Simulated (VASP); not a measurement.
# YTe (Fm-3m) in VASP: a series of runs

YTe is run at these levels: r2SCAN; tasks: single point.

Program: VASP 6.6.1. These are calculated values, not measurements. Logs are shortened: lines on timing, memory, paths and dates and some standing lists are left out, and cuts for length are marked.

## Step 1: The cell of the first run

Symmetry: Fm-3m, No. 225, cubic system. The conventional cell has a = 6.080 Å, b = 6.080 Å, c = 6.080 Å, α = 90.00°, β = 90.00°, γ = 90.00°. Within 4.0 Å of Y (site symmetry m-3m) lie 6 Te at 3.04 Å. Within 4.0 Å of Te (site symmetry m-3m) lie 6 Y at 3.04 Å.

## Step 2: Single point, r2SCAN

POSCAR

```
YTe
1.0
    0.0000000000      3.0400000000      3.0400000000
    3.0400000000      0.0000000000      3.0400000000
    3.0400000000      3.0400000000      0.0000000000
Y Te
1 1
Direct
    0.5000000000      0.5000000000      0.5000000000
    0.0000000000      0.0000000000      0.0000000000
```

INCAR.step1

```
SYSTEM = YTe
ALGO     = Normal         ! electronic algorithm
EDIFF    = 1E-4           ! SCF threshold, eV
ENCUT    = 520            ! plane-wave cutoff, eV
GGA      = PE             ! functional
ISMEAR   = 0              ! smearing method
LASPH    = .True.         ! aspherical terms in the spheres
LCHARG   = .False.        ! write CHGCAR
LREAL    = .False.        ! projectors in reciprocal space
LWAVE    = .True.         ! write WAVECAR
NBANDS   = 16             ! bands
NELM     = 100            ! most SCF steps
PREC     = Accurate       ! precision mode
SIGMA    = 0.1            ! smearing width, eV
```

INCAR.step2

```
SYSTEM = YTe
ALGO     = Normal         ! electronic algorithm
EDIFF    = 1E-6           ! SCF threshold, eV
ENCUT    = 520            ! plane-wave cutoff, eV
ISIF     = 2              ! what is computed and relaxed
ISMEAR   = 0              ! smearing method
ISTART   = 1            
LASPH    = .True.         ! aspherical terms in the spheres
LCHARG   = .False.        ! write CHGCAR
LMIXTAU  = .True.       
LREAL    = .False.        ! projectors in reciprocal space
LWAVE    = .False.        ! write WAVECAR
METAGGA  = R2SCAN         ! meta-GGA
NBANDS   = 16             ! bands
NELM     = 100            ! most SCF steps
PREC     = Accurate       ! precision mode
SIGMA    = 0.1            ! smearing width, eV
```

KPOINTS

```
k-points
0
Gamma
  12 12 12
  0 0 0
```

Potentials or basis: VASP PAW PBE potentials, release 64 (Y_sv, Te).

Started as:

```bash
$ cat potpaw_PBE.64/Y_sv/POTCAR potpaw_PBE.64/Te/POTCAR > POTCAR
$ cp INCAR.step1 INCAR
$ mpirun -np 1 vasp_std > vasp.out
$ cp INCAR.step2 INCAR
$ mpirun -np 1 vasp_std > vasp.out
```

OUTCAR:

```text
SYSTEM = YTe
   EDIFF = 1E-6
   ENCUT = 520
   ISIF = 2
   ISMEAR = 0
   ISTART = 1
   LASPH = .True.
   LREAL = .False.
   METAGGA = R2SCAN
   NELM = 100
   PREC = Accurate

 ion  position               nearest neighbor table
   1  0.500  0.500  0.500-   2 3.04   2 3.04   2 3.04   2 3.04   2 3.04   2 3.04
   2  0.000  0.000  0.000-   1 3.04   1 3.04   1 3.04   1 3.04   1 3.04   1 3.04

  LATTYP: Found a face centered cubic cell.
 ALAT       =     6.0800000000

  Lattice vectors:

 A1 = (   0.0000000000,   3.0400000000,   3.0400000000)
 A2 = (   3.0400000000,   0.0000000000,   3.0400000000)
 A3 = (   3.0400000000,   3.0400000000,   0.0000000000)

Analysis of symmetry for initial positions (statically):
=====================================================================
 Subroutine PRICEL returns:
 Original cell was already a primitive cell.

 Routine SETGRP: Setting up the symmetry group for a
 face centered cubic supercell.

 Subroutine GETGRP returns: Found 48 space group operations
 (whereof 48 operations were pure point group operations)
 out of a pool of 48 trial point group operations.

The static configuration has the point symmetry O_h .

Analysis of symmetry for dynamics (positions and initial velocities):
=====================================================================
 Subroutine PRICEL returns:
 Original cell was already a primitive cell.

 Routine SETGRP: Setting up the symmetry group for a
 face centered cubic supercell.

 Subroutine GETGRP returns: Found 48 space group operations
 (whereof 48 operations were pure point group operations)
 out of a pool of 48 trial point group operations.

The dynamic configuration has the point symmetry O_h .

 Subroutine INISYM returns: Found 48 space group operations
 (whereof 48 operations are pure point group operations),
 and found     1 'primitive' translations

----------------------------------------------------------------------------------------

                                     Primitive cell

  volume of cell :      56.1889

  direct lattice vectors                    reciprocal lattice vectors
     0.000000000  3.040000000  3.040000000    -0.164473684  0.164473684  0.164473684
     3.040000000  0.000000000  3.040000000     0.164473684 -0.164473684  0.164473684
     3.040000000  3.040000000  0.000000000     0.164473684  0.164473684 -0.164473684

  length of vectors
     4.299209230  4.299209230  4.299209230     0.284876778  0.284876778  0.284876778

  position of ions in fractional coordinates (direct lattice)
     0.500000000  0.500000000  0.500000000
     0.000000000  0.000000000  0.000000000

  ion indices of the primitive-cell ions
   primitive index   ion index
                 1           1
                 2           2

----------------------------------------------------------------------------------------

 KPOINTS: k-points

Automatic generation of k-mesh.
 Grid dimensions read from file:
 generate k-points for:   12   12   12

 Generating k-lattice:

  Cartesian coordinates                     Fractional coordinates (reciprocal lattice)
    -0.013706140  0.013706140  0.013706140     0.083333333  0.000000000  0.000000000
     0.013706140 -0.013706140  0.013706140     0.000000000  0.083333333  0.000000000
     0.013706140  0.013706140 -0.013706140     0.000000000  0.000000000  0.083333333

  Length of vectors
     0.023739731  0.023739731  0.023739731

  Shift w.r.t. Gamma in fractional coordinates (k-lattice)
     0.000000000  0.000000000  0.000000000

 Subroutine IBZKPT returns following result:
 ===========================================

 Found     72 irreducible k-points:

 Following reciprocal coordinates:
            Coordinates               Weight
  0.000000  0.000000  0.000000      1.000000
  0.083333  0.000000  0.000000      8.000000
  0.166667  0.000000  0.000000      8.000000
  0.250000  0.000000  0.000000      8.000000
  0.333333  0.000000  0.000000      8.000000
  0.416667  0.000000  0.000000      8.000000
[... 16 lines left out ...]
  0.500000  0.166667  0.000000     24.000000
 -0.416667  0.166667  0.000000     24.000000
 [... further k-points ...]
   k-points           NKPTS =     72   k-points in BZ     NKDIM =     72   number of bands    NBANDS=     16
   number of dos      NEDOS =    301   number of ions     NIONS =      2
   total plane-waves  NPLWV =  32768
   dimension x,y,z NGX =    32 NGY =   32 NGZ =   32
   dimension x,y,z NGXF=    64 NGYF=   64 NGZF=   64
   ions per type =               1   1
   NGX,Y,Z   is equivalent  to a cutoff of  12.37, 12.37, 12.37 a.u.
   NGXF,Y,Z  is equivalent  to a cutoff of  24.75, 24.75, 24.75 a.u.
 SYSTEM =  YTe
   PREC   = accura    normal or accurate (medium, high low for compatibility)
   ISTART =      1    job   : 0-new  1-cont  2-samecut
   ICHARG =      0    charge: 1-file 2-atom 10-const
   ISPIN  =      1    spin polarized calculation?
   LNONCOLLINEAR =      F non collinear calculations
   LSORBIT =      F    spin-orbit coupling
   LASPH  =      T    aspherical Exc in radial PAW
   ENCUT  =  520.0 eV  38.22 Ry    6.18 a.u.   7.99  7.99  7.99*2*pi/ulx,y,z
   NELM   =    100;   NELMIN=  2; NELMDL=  0     # of ELM steps
   EDIFF  = 0.1E-05   stopping-criterion for ELM
   LREAL  =      F    real-space projection
   EDIFFG = 0.1E-04   stopping-criterion for IOM
   NSW    =      0    number of steps for IOM
   IBRION =     -1    ionic relax: 0-MD 1-quasi-New 2-CG
   NFREE  =      0    steps in history (QN), initial steepest desc. (CG)
   ISIF   =      2    stress and relaxation
   ISYM   =      2    0-nonsym 1-usesym 2-fastsym
   POTIM  = 0.5000    time-step for ionic-motion
   TEBEG  =    0.0;   TEEND  =   0.0 temperature during run
   PSTRESS=    0.0 pullay stress
   NELECT =      17.0000    total number of electrons
   NUPDOWN=      -1.0000    fix difference up-down
   EMIN   =  10.00;   EMAX   =-10.00  energy-range for DOS
   EFERMI =   0.00;   METHOD = LEGACY
   ISMEAR =     0;   SIGMA  =   0.10  broadening in eV -4-tet -1-fermi 0-gaus
   EFERMI_NEDOS =   21; number of points for ismear=-14 and -15
   IALGO  =     38    algorithm
   IMIX   =      4    mixing-type and parameters
     AMIX     =   0.40;   BMIX     =  1.00
     AMIX_MAG =   1.60;   BMIX_MAG =  1.00
  volume/ion in A,a.u.               =      28.09       189.59
  Fermi-wavevector in a.u.,A,eV,Ry     =   1.099025  2.076856 16.433877  1.207856
  Thomas-Fermi vector in A             =   2.235412
   LORBIT       =      0    0 simple, 1 ext, 2 COOP (PROOUT), +10 PAW based schemes
   METAGGA = R2SCAN    functional components
   LHFCALC =     F    Hartree Fock is set to
   AEXX    =    0.0000 exact exchange contribution
   IVDW    =     0    specifies the selected vdW correction
   LEPSILON=     F    determine dielectric tensor
   LRPA    =     F    only Hartree local field effects (RPA)
 non-spin polarized calculation
 Gauss-broadening in eV      SIGMA  =   0.10
  energy-cutoff  :      520.00
  volume of cell :       56.19
 maximum number of plane-waves:      1540
   NGX = 15   NGY = 15   NGZ = 15

 number of electron      17.0000001 magnetization

 Free energy of the ion-electron system (eV)
  ---------------------------------------------------
  ext. energy  EPLUGINS =         0.00000000
  ---------------------------------------------------
  free energy    TOTEN  =       -48.73957881 eV

  energy without entropy =      -48.73661837  energy(sigma->0) =      -48.73809859

 E-fermi :   7.3379     XC(G=0): -10.4240

 val. band max:        7.3251479795   @ k =  -0.0833   0.0833   0.0000
 cond. band min:       7.3756576879   @ k =   0.1667   0.0000   0.0000
 fundamental gap:      0.0505097084
 Fermi energy:         7.3378557605

 k-point     1 :       0.0000    0.0000    0.0000
  band No.  band energies     occupation
      1     -38.2027      2.00000
      2     -17.5454      2.00000
      3     -17.5454      2.00000
      4     -17.5454      2.00000
      5      -6.7208      2.00000
      6       4.6961      2.00000
[... 8 lines left out ...]
     15      12.9070      0.00000
     16      17.7931      0.00000

 k-point     2 :       0.0833    0.0000    0.0000
  band No.  band energies     occupation
      1     -38.2022      2.00000
      2     -17.5560      2.00000
      3     -17.5458      2.00000
      4     -17.5458      2.00000
      5      -6.6538      2.00000
      6       4.1948      2.00000
[... 8 lines left out ...]
     15      13.1521      0.00000
     16      16.7654      0.00000

 k-point     3 :       0.1667    0.0000    0.0000
  band No.  band energies     occupation
      1     -38.2008      2.00000
      2     -17.5845      2.00000
      3     -17.5468      2.00000
      4     -17.5468      2.00000
      5      -6.4635      2.00000
      6       3.1966      2.00000
[... 8 lines left out ...]
     15      13.6868      0.00000
     16      15.7016      0.00000

 k-point     4 :       0.2500    0.0000    0.0000
  band No.  band energies     occupation
      1     -38.1989      2.00000
      2     -17.6230      2.00000
      3     -17.5481      2.00000
      4     -17.5481      2.00000
      5      -6.1825      2.00000
      6       2.1678      2.00000
[... 8 lines left out ...]
     15      13.8763      0.00000
     16      14.9558      0.00000

 k-point     5 :       0.3333    0.0000    0.0000
  band No.  band energies     occupation
      1     -38.1970      2.00000
      2     -17.6609      2.00000
      3     -17.5495      2.00000
      4     -17.5495      2.00000
      5      -5.8694      2.00000
      6       1.2933      2.00000
[... 8 lines left out ...]
     15      13.8247      0.00000
     16      13.8247      0.00000

 k-point     6 :       0.4167    0.0000    0.0000
  band No.  band energies     occupation
      1     -38.1957      2.00000
      2     -17.6882      2.00000
      3     -17.5504      2.00000
      4     -17.5504      2.00000
      5      -5.6120      2.00000
      6       0.6944      2.00000
[... 8 lines left out ...]
     15      13.0352      0.00000
     16      13.0352      0.00000
[... 267 lines left out ...]
 k-point    21 :       0.3333    0.1667    0.0000
  band No.  band energies     occupation
      1     -38.1970      2.00000
      2     -17.6330      2.00000
      3     -17.5636      2.00000
      4     -17.5607      2.00000
      5      -5.9992      2.00000
      6       1.6772      2.00000
[... 8 lines left out ...]
     15      13.7072      0.00000
     16      14.4857      0.00000

 k-point    22 :       0.4167    0.1667    0.0000
  band No.  band energies     occupation
      1     -38.1954      2.00000
      2     -17.6608      2.00000
      3     -17.5654      2.00000
      4     -17.5635      2.00000
      5      -5.7640      2.00000
      6       1.2183      2.00000
[... 8 lines left out ...]
     15      13.0528      0.00000
     16      14.0522      0.00000

 k-point    23 :       0.5000    0.1667    0.0000
  band No.  band energies     occupation
      1     -38.1944      2.00000
      2     -17.6776      2.00000
      3     -17.5715      2.00000
      4     -17.5609      2.00000
      5      -5.5963      2.00000
      6       0.9042      2.00000
[... 8 lines left out ...]
     15      13.1848      0.00000
     16      14.0103      0.00000

 k-point    24 :      -0.4167    0.1667    0.0000
  band No.  band energies     occupation
      1     -38.1943      2.00000
      2     -17.6797      2.00000
      3     -17.5769      2.00000
      4     -17.5563      2.00000
      5      -5.5581      2.00000
      6       0.8292      2.00000
[... 8 lines left out ...]
     15      13.6350      0.00000
     16      14.0046      0.00000

 [... further k-points ...]

------------------------ aborting loop because EDIFF is reached ----------------------------------------

  FORCE on cell =-STRESS in cart. coord.  units (eV):
  Direction    XX          YY          ZZ          XY          YZ          ZX
  --------------------------------------------------------------------------------------
  -------------------------------------------------------------------------------------
  Total        1.0551094      1.0551094      1.0551094     -0.0000000      0.0000000      0.0000000
  in kB       30.0855055     30.0855055     30.0855055     -0.0000000      0.0000000      0.0000000
  external PRESSURE =      30.0855055 kB  Pullay stress =       0.0000000 kB

 VOLUME and BASIS-vectors are now :
 -----------------------------------------------------------------------------
  energy-cutoff  :      520.00
  volume of cell :       56.19
      direct lattice vectors                 reciprocal lattice vectors
     0.000000000  3.040000000  3.040000000    -0.164473684  0.164473684  0.164473684
     3.040000000  0.000000000  3.040000000     0.164473684 -0.164473684  0.164473684
     3.040000000  3.040000000  0.000000000     0.164473684  0.164473684 -0.164473684

 POSITION                                       TOTAL-FORCE (eV/Angst)
 -----------------------------------------------------------------------------------
      3.04000      3.04000      3.04000         0.000000     -0.000000     -0.000000
      0.00000      0.00000      0.00000        -0.000000      0.000000      0.000000
 -----------------------------------------------------------------------------------
    total drift:                                0.000000     -0.000000      0.000000

  FREE ENERGIE OF THE ION-ELECTRON SYSTEM (eV)
  ---------------------------------------------------
  free  energy   TOTEN  =       -48.7395788065 eV

  energy  without entropy=      -48.7366183698  energy(sigma->0) =      -48.73809859
```

Run time: 79 s. Hardware: 1 thread of Intel Xeon 6975P-C (Granite Rapids), shared host; peak memory 0.24 GiB.

Results:

```yaml
Free_energy: -48.7396 eV
Pressure: 3.0 GPa
Band_gap_on_the_k_mesh: zero (an odd number of electrons rules out a gap without spin polarisation)
```

Levels at points of the mesh, in eV from the Fermi level:
```csv
k point,band 7,band 8,band 9,band 10,band 11,band 12
"(0.00, 0.00, 0.00)",-2.64,-2.64,-0.31,-0.31,-0.31,0.30
"(0.50, 0.00, 0.00)",-4.64,-4.64,1.69,1.87,1.87,2.07
"(0.50, 0.50, 0.00)",-3.83,-3.83,-2.03,1.27,1.75,2.67
```

Caveat: the cell stands under pressure; the PAW data sets were made with another functional, which shifts forces and pressure a little; spin-orbit coupling is left out, which moves the levels of the heavy elements.

## Step 3: Single point, r2SCAN (28.40 Å³/atom)

This run uses another cell than the first one, of 28.40 Å³/atom.

POSCAR

```
YTe
1.0
    0.0000000000      3.0510060209      3.0510060209
    3.0510060209      0.0000000000      3.0510060209
    3.0510060209      3.0510060209      0.0000000000
Y Te
1 1
Direct
    0.5000000000      0.5000000000      0.5000000000
    0.0000000000      0.0000000000      0.0000000000
```

INCAR.step1

```
SYSTEM = YTe
PREC = Accurate
ENCUT = 520
ISMEAR = 0
SIGMA = 0.1
LREAL = .FALSE.
LASPH = .TRUE.
NELM = 80
NBANDS = 16
GGA = PE
ALGO = Normal
EDIFF = 1E-4
LWAVE = .TRUE.
LCHARG = .FALSE.
```

INCAR.step2

```
SYSTEM = YTe
PREC = Accurate
ENCUT = 520
EDIFF = 1E-6
ISMEAR = 0
SIGMA = 0.1
LREAL = .FALSE.
LASPH = .TRUE.
NELM = 80
ALGO = Normal
ISIF = 2
LWAVE = .FALSE.
LCHARG = .FALSE.
METAGGA = R2SCAN
LMIXTAU = .TRUE.
NBANDS = 16
ISTART = 1
```

KPOINTS

```
Automatic mesh
0
G
  12 12 12
  0 0 0
```

Potentials or basis: VASP PAW PBE potentials, release 64 (Y_sv, Te).

Started as:

```bash
$ cat potpaw_PBE.64/Y_sv/POTCAR potpaw_PBE.64/Te/POTCAR > POTCAR
$ cp INCAR.step1 INCAR
$ mpirun -np 1 vasp_std > vasp.out
$ cp INCAR.step2 INCAR
$ mpirun -np 1 vasp_std > vasp.out
```

It took 74 s on 1 thread of Intel Xeon 6975P-C (Granite Rapids), shared host; peak memory 0.24 GiB.

The run converged. Its results:

```
Free energy            : -48.7495 eV
Pressure               : 2.2 GPa
Band gap on the k mesh : zero (an odd number of electrons rules out a gap without spin polarisation)
```

Levels at points of the mesh, in eV from the Fermi level:
```tsv
k point	band 6	band 7	band 8	band 9	band 10	band 11	band 12	band 13
(0.00, 0.00, 0.00)	-2.66	-2.66	-2.66	-0.31	-0.31	-0.31	0.30	0.30
(0.50, 0.00, 0.00)	-6.82	-4.61	-4.61	1.67	1.84	1.84	2.03	4.60
(0.50, 0.50, 0.00)	-5.67	-3.83	-3.83	-2.00	1.25	1.69	2.63	2.63
```

Caveat: the PAW data sets were made with another functional, which shifts forces and pressure a little; spin-orbit coupling is left out, which moves the levels of the heavy elements.
